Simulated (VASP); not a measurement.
# FePbO3 (Pm-3m) in VASP: a series of runs

The runs below take FePbO3 through single point, with PBEsol+U.

Everything below comes from runs of VASP 6.6.1. Logs are shortened: lines on timing, memory, paths and dates and some standing lists are left out, and cuts for length are marked.

**1. The cell of the first run**

Symmetry: Pm-3m, No. 221, cubic system. Conventional cell: a = 3.948 Å, b = 3.948 Å, c = 3.948 Å, α = 90.00°, β = 90.00°, γ = 90.00°. Within 2.6 Å of Fe (site symmetry m-3m) lie 6 O at 1.97 Å. Pb (site symmetry m-3m) has 12 O at 2.79 Å and 8 Fe at 3.42 Å within 3.7 Å. O (site symmetry 4/mmm) has 2 Fe at 1.97 Å within 2.6 Å.

**2. Single point, PBEsol+U, collinear spin, ferromagnetic start**

Contents of INCAR:

```
  PREC = Accurate
  ENCUT = 520
  EDIFF = 1E-6
  ISMEAR = -1
  SIGMA = 0.1
  LREAL = False
  LASPH = True
  NELM = 150
  ALGO = Normal
  ISIF = 2
  LWAVE = False
  LCHARG = False
  ISPIN = 2
  MAGMOM = 3.5 0 0 0 0
  LORBIT = 11
  LMAXMIX = 4
  LDAU = True
  LDAUTYPE = 2
  LDAUL = 2 -1 -1
  LDAUU = 2 0 0
  LDAUJ = 0 0 0
  LDAUPRINT = 1
  GGA = PS
  NBANDS = 32
```

Contents of KPOINTS:

```
regular mesh
0
Gamma
  5 5 5
```

Contents of POSCAR:

```
FePbO3
1.0
    3.9475440000      0.0000000000      0.0000000000
    0.0000000000      3.9475440000      0.0000000000
    0.0000000000      0.0000000000      3.9475440000
Fe Pb O
1 1 3
Direct
    0.5000000000      0.5000000000      0.5000000000
    0.0000000000      0.0000000000      0.0000000000
    0.5000000000      0.5000000000      0.0000000000
    0.5000000000      0.0000000000      0.5000000000
    0.0000000000      0.5000000000      0.5000000000
```

Potentials or basis: VASP PAW PBE potentials, release 64 (Fe, Pb_d, O).

Command:

```sh
> cat potpaw_PBE.64/Fe/POTCAR potpaw_PBE.64/Pb_d/POTCAR potpaw_PBE.64/O/POTCAR > POTCAR
> mpirun -np 1 vasp_std > vasp.out
```

OUTCAR:

```text
PREC = Accurate
   ENCUT = 520
   EDIFF = 1E-6
   ISMEAR = -1
   LREAL = False
   LASPH = True
   NELM = 150
   ISIF = 2
   ISPIN = 2
   LORBIT = 11
   GGA = PS

 ion  position               nearest neighbor table
   1  0.500  0.500  0.500-   3 1.97   4 1.97   5 1.97   3 1.97   4 1.97   5 1.97   2 3.42   2 3.42
                             2 3.42   2 3.42   2 3.42   2 3.42   2 3.42   2 3.42
   2  0.000  0.000  0.000-   3 2.79   4 2.79   5 2.79   4 2.79   5 2.79   3 2.79   5 2.79   5 2.79
                             3 2.79   4 2.79   4 2.79   3 2.79   1 3.42   1 3.42   1 3.42   1 3.42
   3  0.500  0.500  0.000-   1 1.97   1 1.97   2 2.79   2 2.79   2 2.79   2 2.79
   4  0.500  0.000  0.500-   1 1.97   1 1.97   2 2.79   2 2.79   2 2.79   2 2.79
   5  0.000  0.500  0.500-   1 1.97   1 1.97   2 2.79   2 2.79   2 2.79   2 2.79

  LATTYP: Found a simple cubic cell.
 ALAT       =     3.9475440000

  Lattice vectors:

 A1 = (   3.9475440000,   0.0000000000,   0.0000000000)
 A2 = (   0.0000000000,   3.9475440000,   0.0000000000)
 A3 = (   0.0000000000,   0.0000000000,   3.9475440000)

Analysis of symmetry for initial positions (statically):
=====================================================================
 Subroutine PRICEL returns:
 Original cell was already a primitive cell.

 Routine SETGRP: Setting up the symmetry group for a
 simple cubic supercell.

 Subroutine GETGRP returns: Found 48 space group operations
 (whereof 48 operations were pure point group operations)
 out of a pool of 48 trial point group operations.

The static configuration has the point symmetry O_h .

Analysis of symmetry for dynamics (positions and initial velocities):
=====================================================================
 Subroutine PRICEL returns:
 Original cell was already a primitive cell.

 Routine SETGRP: Setting up the symmetry group for a
 simple cubic supercell.

 Subroutine GETGRP returns: Found 48 space group operations
 (whereof 48 operations were pure point group operations)
 out of a pool of 48 trial point group operations.

The dynamic configuration has the point symmetry O_h .

Analysis of structural, dynamic, and magnetic symmetry:
=====================================================================
 Subroutine PRICEL returns:
 Original cell was already a primitive cell.

 Routine SETGRP: Setting up the symmetry group for a
 simple cubic supercell.

 Subroutine GETGRP returns: Found 48 space group operations
 (whereof 48 operations were pure point group operations)
 out of a pool of 48 trial point group operations.

The overall configuration has the point symmetry O_h .

 Subroutine INISYM returns: Found 48 space group operations
 (whereof 48 operations are pure point group operations),
 and found     1 'primitive' translations

----------------------------------------------------------------------------------------

                                     Primitive cell

  volume of cell :      61.5150

  direct lattice vectors                    reciprocal lattice vectors
     3.947544000  0.000000000  0.000000000     0.253322066  0.000000000  0.000000000
     0.000000000  3.947544000  0.000000000     0.000000000  0.253322066  0.000000000
     0.000000000  0.000000000  3.947544000     0.000000000  0.000000000  0.253322066

  length of vectors
     3.947544000  3.947544000  3.947544000     0.253322066  0.253322066  0.253322066

  position of ions in fractional coordinates (direct lattice)
     0.500000000  0.500000000  0.500000000
     0.000000000  0.000000000  0.000000000
     0.500000000  0.500000000  0.000000000
     0.500000000  0.000000000  0.500000000
     0.000000000  0.500000000  0.500000000

[... 82 lines left out ...]
   IMIX   =      4    mixing-type and parameters
     AMIX     =   0.40;   BMIX     =  1.00
     AMIX_MAG =   1.60;   BMIX_MAG =  1.00
  volume/ion in A,a.u.               =      12.30        83.02
  Fermi-wavevector in a.u.,A,eV,Ry     =   1.418299  2.680197 27.369106  2.011573
  Thomas-Fermi vector in A             =   2.539439
   LORBIT       =     11    0 simple, 1 ext, 2 COOP (PROOUT), +10 PAW based schemes
 LDA+U is selected, type is set to LDAUTYPE =  2
   angular momentum for each species LDAUL =     2   -1   -1
   U (eV)           for each species LDAUU =   2.0  0.0  0.0
   J (eV)           for each species LDAUJ =   0.0  0.0  0.0
   GGA     = PS    functional components
   LHFCALC =     F    Hartree Fock is set to
   AEXX    =    0.0000 exact exchange contribution
   IVDW    =     0    specifies the selected vdW correction
   LEPSILON=     F    determine dielectric tensor
   LRPA    =     F    only Hartree local field effects (RPA)
 spin polarized calculation
  energy-cutoff  :      520.00
  volume of cell :       61.51
 maximum number of plane-waves:      1679
 NGX is ok and might be reduce to    30
   NGX = 15   NGY = 15   NGZ = 15

atom =   1  type =  1  l = 2

 onsite density matrix

spin component  1

  0.9757  0.0000  0.0000  0.0000  0.0000
  0.0000  0.9757 -0.0000  0.0000  0.0000
  0.0000 -0.0000  0.8780  0.0000 -0.0000
  0.0000  0.0000  0.0000  0.9757 -0.0000
  0.0000  0.0000 -0.0000 -0.0000  0.8780

spin component  2

  0.1938  0.0000  0.0000 -0.0000 -0.0000
  0.0000  0.1938  0.0000 -0.0000  0.0000
  0.0000  0.0000  0.3169 -0.0000  0.0000
 -0.0000 -0.0000 -0.0000  0.1938  0.0000
 -0.0000  0.0000  0.0000  0.0000  0.3169

 occupancies and eigenvectors

  o =  0.1938  v =  0.0000  0.0000  0.0000  0.0000  0.0000  0.0000  1.0000  0.0000 -0.0084  0.0000      0.0000  0.0000  0.0000  0.0000  0.0000  0.0000  0.0000  0.0000  0.0000  0.0000
  o =  0.1938  v =  0.0000  0.0000  0.0000  0.0000  0.0000  1.0000  0.0000  0.0000  0.0000  0.0000      0.0000  0.0000  0.0000  0.0000  0.0000  0.0000  0.0000  0.0000  0.0000  0.0000
  o =  0.1938  v =  0.0000  0.0000  0.0000  0.0000  0.0000  0.0000  0.0084  0.0000  1.0000  0.0000      0.0000  0.0000  0.0000  0.0000  0.0000  0.0000  0.0000  0.0000  0.0000  0.0000
  o =  0.3169  v =  0.0000  0.0000  0.0000  0.0000  0.0000  0.0000  0.0000 -1.0000  0.0000  0.0069      0.0000  0.0000  0.0000  0.0000  0.0000  0.0000  0.0000  0.0000  0.0000  0.0000
  o =  0.3169  v =  0.0000  0.0000  0.0000  0.0000  0.0000  0.0000  0.0000 -0.0069  0.0000 -1.0000      0.0000  0.0000  0.0000  0.0000  0.0000  0.0000  0.0000  0.0000  0.0000  0.0000
  o =  0.8780  v =  0.0000 -0.0000  0.0056  0.0000 -1.0000  0.0000  0.0000  0.0000  0.0000  0.0000      0.0000  0.0000  0.0000  0.0000  0.0000  0.0000  0.0000  0.0000  0.0000  0.0000
  o =  0.8780  v =  0.0000 -0.0000  1.0000  0.0000  0.0056  0.0000  0.0000  0.0000  0.0000  0.0000      0.0000  0.0000  0.0000  0.0000  0.0000  0.0000  0.0000  0.0000  0.0000  0.0000
  o =  0.9757  v =  0.0000  0.3561  0.0000 -0.9345 -0.0000  0.0000  0.0000  0.0000  0.0000  0.0000      0.0000  0.0000  0.0000  0.0000  0.0000  0.0000  0.0000  0.0000  0.0000  0.0000
  o =  0.9757  v =  0.0000  0.9345  0.0000  0.3561 -0.0000  0.0000  0.0000  0.0000  0.0000  0.0000      0.0000  0.0000  0.0000  0.0000  0.0000  0.0000  0.0000  0.0000  0.0000  0.0000
  o =  0.9757  v =  1.0000  0.0000  0.0000  0.0000  0.0000  0.0000  0.0000  0.0000  0.0000  0.0000      0.0000  0.0000  0.0000  0.0000  0.0000  0.0000  0.0000  0.0000  0.0000  0.0000

 number of electron      39.9999993 magnetization       4.1089182

 Free energy of the ion-electron system (eV)
  ---------------------------------------------------
  ext. energy  EPLUGINS =         0.00000000
  ---------------------------------------------------
  free energy    TOTEN  =       -32.78205872 eV

  energy without entropy =      -32.71847203  energy(sigma->0) =      -32.75026537

 E-fermi :   4.8106     XC(G=0): -11.7064

 val. band max:        4.7561018576   @ k =   0.4000   0.4000   0.2000
 cond. band min:       5.0730293882   @ k =   0.0000   0.0000   0.0000
 fundamental gap:      0.3169275307
 Fermi energy:         4.8106300560

 spin component 1

 k-point     1 :       0.0000    0.0000    0.0000
  band No.  band energies     occupation
      1     -13.4633      1.00000
      2     -12.0296      1.00000
      3     -12.0296      1.00000
      4     -10.4642      1.00000
      5     -10.4642      1.00000
      6     -10.4642      1.00000
[... 339 lines left out ...]
     31      21.5059      0.00000
     32      21.5059      0.00000
 Fermi energy:         4.8106300560

 spin component 2

 k-point     1 :       0.0000    0.0000    0.0000
  band No.  band energies     occupation
      1     -13.1884      1.00000
      2     -11.6754      1.00000
      3     -11.6754      1.00000
      4     -10.4568      1.00000
      5     -10.4568      1.00000
      6     -10.4568      1.00000
[... 339 lines left out ...]
     31      21.6427      0.00000
     32      21.6427      0.00000

------------------------ aborting loop because EDIFF is reached ----------------------------------------

  FORCE on cell =-STRESS in cart. coord.  units (eV):
  Direction    XX          YY          ZZ          XY          YZ          ZX
  --------------------------------------------------------------------------------------
  -------------------------------------------------------------------------------------
  Total       -3.9810545     -3.9810545     -3.9810545      0.0000000     -0.0000000     -0.0000000
  in kB     -103.6878266   -103.6878266   -103.6878266      0.0000000     -0.0000000     -0.0000000
  external PRESSURE =    -103.6878266 kB  Pullay stress =       0.0000000 kB

 VOLUME and BASIS-vectors are now :
 -----------------------------------------------------------------------------
  energy-cutoff  :      520.00
  volume of cell :       61.51
      direct lattice vectors                 reciprocal lattice vectors
     3.947544000  0.000000000  0.000000000     0.253322066  0.000000000  0.000000000
     0.000000000  3.947544000  0.000000000     0.000000000  0.253322066  0.000000000
     0.000000000  0.000000000  3.947544000     0.000000000  0.000000000  0.253322066

 POSITION                                       TOTAL-FORCE (eV/Angst)
 -----------------------------------------------------------------------------------
      1.97377      1.97377      1.97377         0.000000      0.000000      0.000000
      0.00000      0.00000      0.00000         0.000000      0.000000      0.000000
      1.97377      1.97377      0.00000         0.000000      0.000000      0.000000
      1.97377      0.00000      1.97377         0.000000      0.000000      0.000000
      0.00000      1.97377      1.97377         0.000000      0.000000      0.000000
 -----------------------------------------------------------------------------------
    total drift:                                0.000000      0.000000     -0.000000

  FREE ENERGIE OF THE ION-ELECTRON SYSTEM (eV)
  ---------------------------------------------------
  free  energy   TOTEN  =       -32.7820587179 eV

  energy  without entropy=      -32.7184720270  energy(sigma->0) =      -32.75026537

 total charge

# of ion       s       p       d       tot
------------------------------------------
    1        0.395   0.603   5.871   6.869
    2        1.507   0.345   9.859  11.711
    3        1.572   3.344   0.000   4.916
    4        1.572   3.344   0.000   4.916
    5        1.572   3.344   0.000   4.916
--------------------------------------------------
tot          6.618  10.980  15.730  33.328

 magnetization (x)

# of ion       s       p       d       tot
------------------------------------------
    1        0.023   0.025   3.470   3.518
    2        0.010   0.008   0.001   0.020
    3        0.011   0.130   0.000   0.142
    4        0.011   0.130   0.000   0.142
    5        0.011   0.130   0.000   0.142
--------------------------------------------------
tot          0.066   0.424   3.472   3.962
```

It took 60 s on 1 thread of Intel Xeon Platinum 8259CL at 2.50GHz (Skylake/Cascade Lake), shared host; peak memory 0.2 GiB.

Results:

- Free energy: -32.7821 eV
- Pressure: -10.4 GPa
- Net moment: 4.11 μB per cell
- Site moments: Fe +3.52; Pb +0.02; O +0.14 μB
- Valence electrons inside the program's atomic spheres: Fe 6.87; Pb 11.71; O 4.92

Eigenvalues of the final occupation matrices:
```
    site  spin  trace               eigenvalues
site 1 d     1   4.68  0.88 0.88 0.98 0.98 0.98
site 1 d     2   1.22  0.19 0.19 0.19 0.32 0.32
```

Caveat: the PAW data sets were made with another functional, which shifts forces and pressure a little; spin-orbit coupling is left out, which moves the levels of the heavy elements; a cell with one magnetic atom can't hold antiferromagnetic order, which such compounds often take. The state reached can hang on the start; a lower one may exist.

**3. Single point, PBEsol+U, collinear spin, ferromagnetic start**

Contents of INCAR:

```
PREC = Accurate
ENCUT = 520
EDIFF = 1E-7
ISMEAR = -1
SIGMA = 0.1
LREAL = F
LASPH = T
NELM = 150
ALGO = Normal
ISIF = 2
LWAVE = F
LCHARG = F
ISPIN = 2
MAGMOM = 3.5 0 0 0 0
LORBIT = 11
LMAXMIX = 4
LDAU = T
LDAUTYPE = 2
LDAUL = 2 -1 -1
LDAUU = 4 0 0
LDAUJ = 0 0 0
LDAUPRINT = 1
GGA = PS
NBANDS = 32
```

KPOINTS is that of step 2.

POSCAR is that of step 2.

Potentials or basis: VASP PAW PBE potentials, release 64 (Fe, Pb_d, O).

Command:

```sh
> cat potpaw_PBE.64/Fe/POTCAR potpaw_PBE.64/Pb_d/POTCAR potpaw_PBE.64/O/POTCAR > POTCAR
> mpirun -np 1 vasp_std > vasp.out
```

It took 76 s on 1 thread of Intel Xeon Platinum 8259CL at 2.50GHz (Skylake/Cascade Lake), shared host; peak memory 0.2 GiB.

Results (log left out):

* Free energy: -31.7226 eV
* Pressure: -8.3 GPa
* Net moment: 4.36 μB per cell
* Site moments: Fe +3.87; Pb +0.01; O +0.12 μB
* Valence electrons inside the program's atomic spheres: Fe 6.85; Pb 11.71; O 4.92

Levels at points of the mesh, in eV from the Fermi level:
Spin up:
```tsv
k point	band 20	band 21	band 22	band 23	band 24	band 25
(0.00, 0.00, 0.00)	-1.38	-1.14	-1.14	-1.14	7.72	7.72
```
Spin down:
```
           k point  band 15  band 16  band 17  band 18  band 19  band 20  band 21  band 22
(0.00, 0.00, 0.00)    -1.05    -0.94    -0.94    -0.94     1.03     1.03     1.03     1.40
```

Eigenvalues of the final occupation matrices:
```
    site  spin  trace               eigenvalues
site 1 d     1   4.84  0.94 0.94 0.98 0.98 0.98
site 1 d     2   1.02  0.14 0.14 0.14 0.30 0.30
```

Caveat: the PAW data sets were made with another functional, which shifts forces and pressure a little; spin-orbit coupling is left out, which moves the levels of the heavy elements; a cell with one magnetic atom can't hold antiferromagnetic order, which such compounds often take.

**4. Single point, PBEsol+U, collinear spin, ferromagnetic start**

Contents of INCAR:

```
SYSTEM = FePbO3
PREC = Accurate
ENCUT = 520
EDIFF = 1E-7
ISMEAR = -1
SIGMA = 0.1
LREAL = .FALSE.
LASPH = .TRUE.
NELM = 150
ALGO = Normal
ISIF = 2
LWAVE = .FALSE.
LCHARG = .TRUE.
ISPIN = 2
MAGMOM = 3.5 0 0 0 0
LORBIT = 11
LMAXMIX = 4
LDAU = .TRUE.
LDAUTYPE = 2
LDAUL = 2 -1 -1
LDAUU = 6 0 0
LDAUJ = 0 0 0
LDAUPRINT = 1
GGA = PS
LELF = .TRUE.
LVHAR = .TRUE.
NBANDS = 32
```

Contents of KPOINTS:

```
Automatic mesh
0
G
  5 5 5
  0 0 0
```

POSCAR is that of step 3.

Command:

```sh
> cat potpaw_PBE.64/Fe/POTCAR potpaw_PBE.64/Pb_d/POTCAR potpaw_PBE.64/O/POTCAR > POTCAR
> mpirun -np 1 vasp_std > vasp.out
```

Run time: 80 s. Hardware: 1 thread of Intel Xeon Platinum 8259CL at 2.50GHz (Skylake/Cascade Lake), shared host; peak memory 0.2 GiB.

It converged, with:

```
Free energy                                           : -30.9289 eV
Pressure                                              : -6.2 GPa
Net moment                                            : 4.90 μB per cell
Site moments                                          : Fe +4.23; Pb +0.01; O +0.19 μB
Valence electrons inside the program's atomic spheres : Fe 6.87; Pb 11.70; O 4.93
```

Levels at points of the mesh, in eV from the Fermi level:
Spin up:
```tsv
k point	band 20	band 21	band 22	band 23	band 24	band 25	band 26	band 27
(0.00, 0.00, 0.00)	-1.34	-1.07	-1.07	-1.07	7.77	7.77	7.77	8.25
```
Spin down:
```csv
k point,band 15,band 16,band 17,band 18,band 19,band 20
"(0.00, 0.00, 0.00)",-0.90,-0.75,-0.75,-0.75,2.03,2.03
```

Eigenvalues of the final occupation matrices:
```csv
site,spin,trace,eigenvalues
site 1 d,1,5.02,0.99 0.99 0.99 1.02 1.02
site 1 d,2,0.84,0.10 0.10 0.10 0.27 0.27
```

Caveat: the PAW data sets were made with another functional, which shifts forces and pressure a little; spin-orbit coupling is left out, which moves the levels of the heavy elements; a cell with one magnetic atom can't hold antiferromagnetic order, which such compounds often take. The state reached can hang on the start; a lower one may exist.

(Part 1 of 2 ends here.)
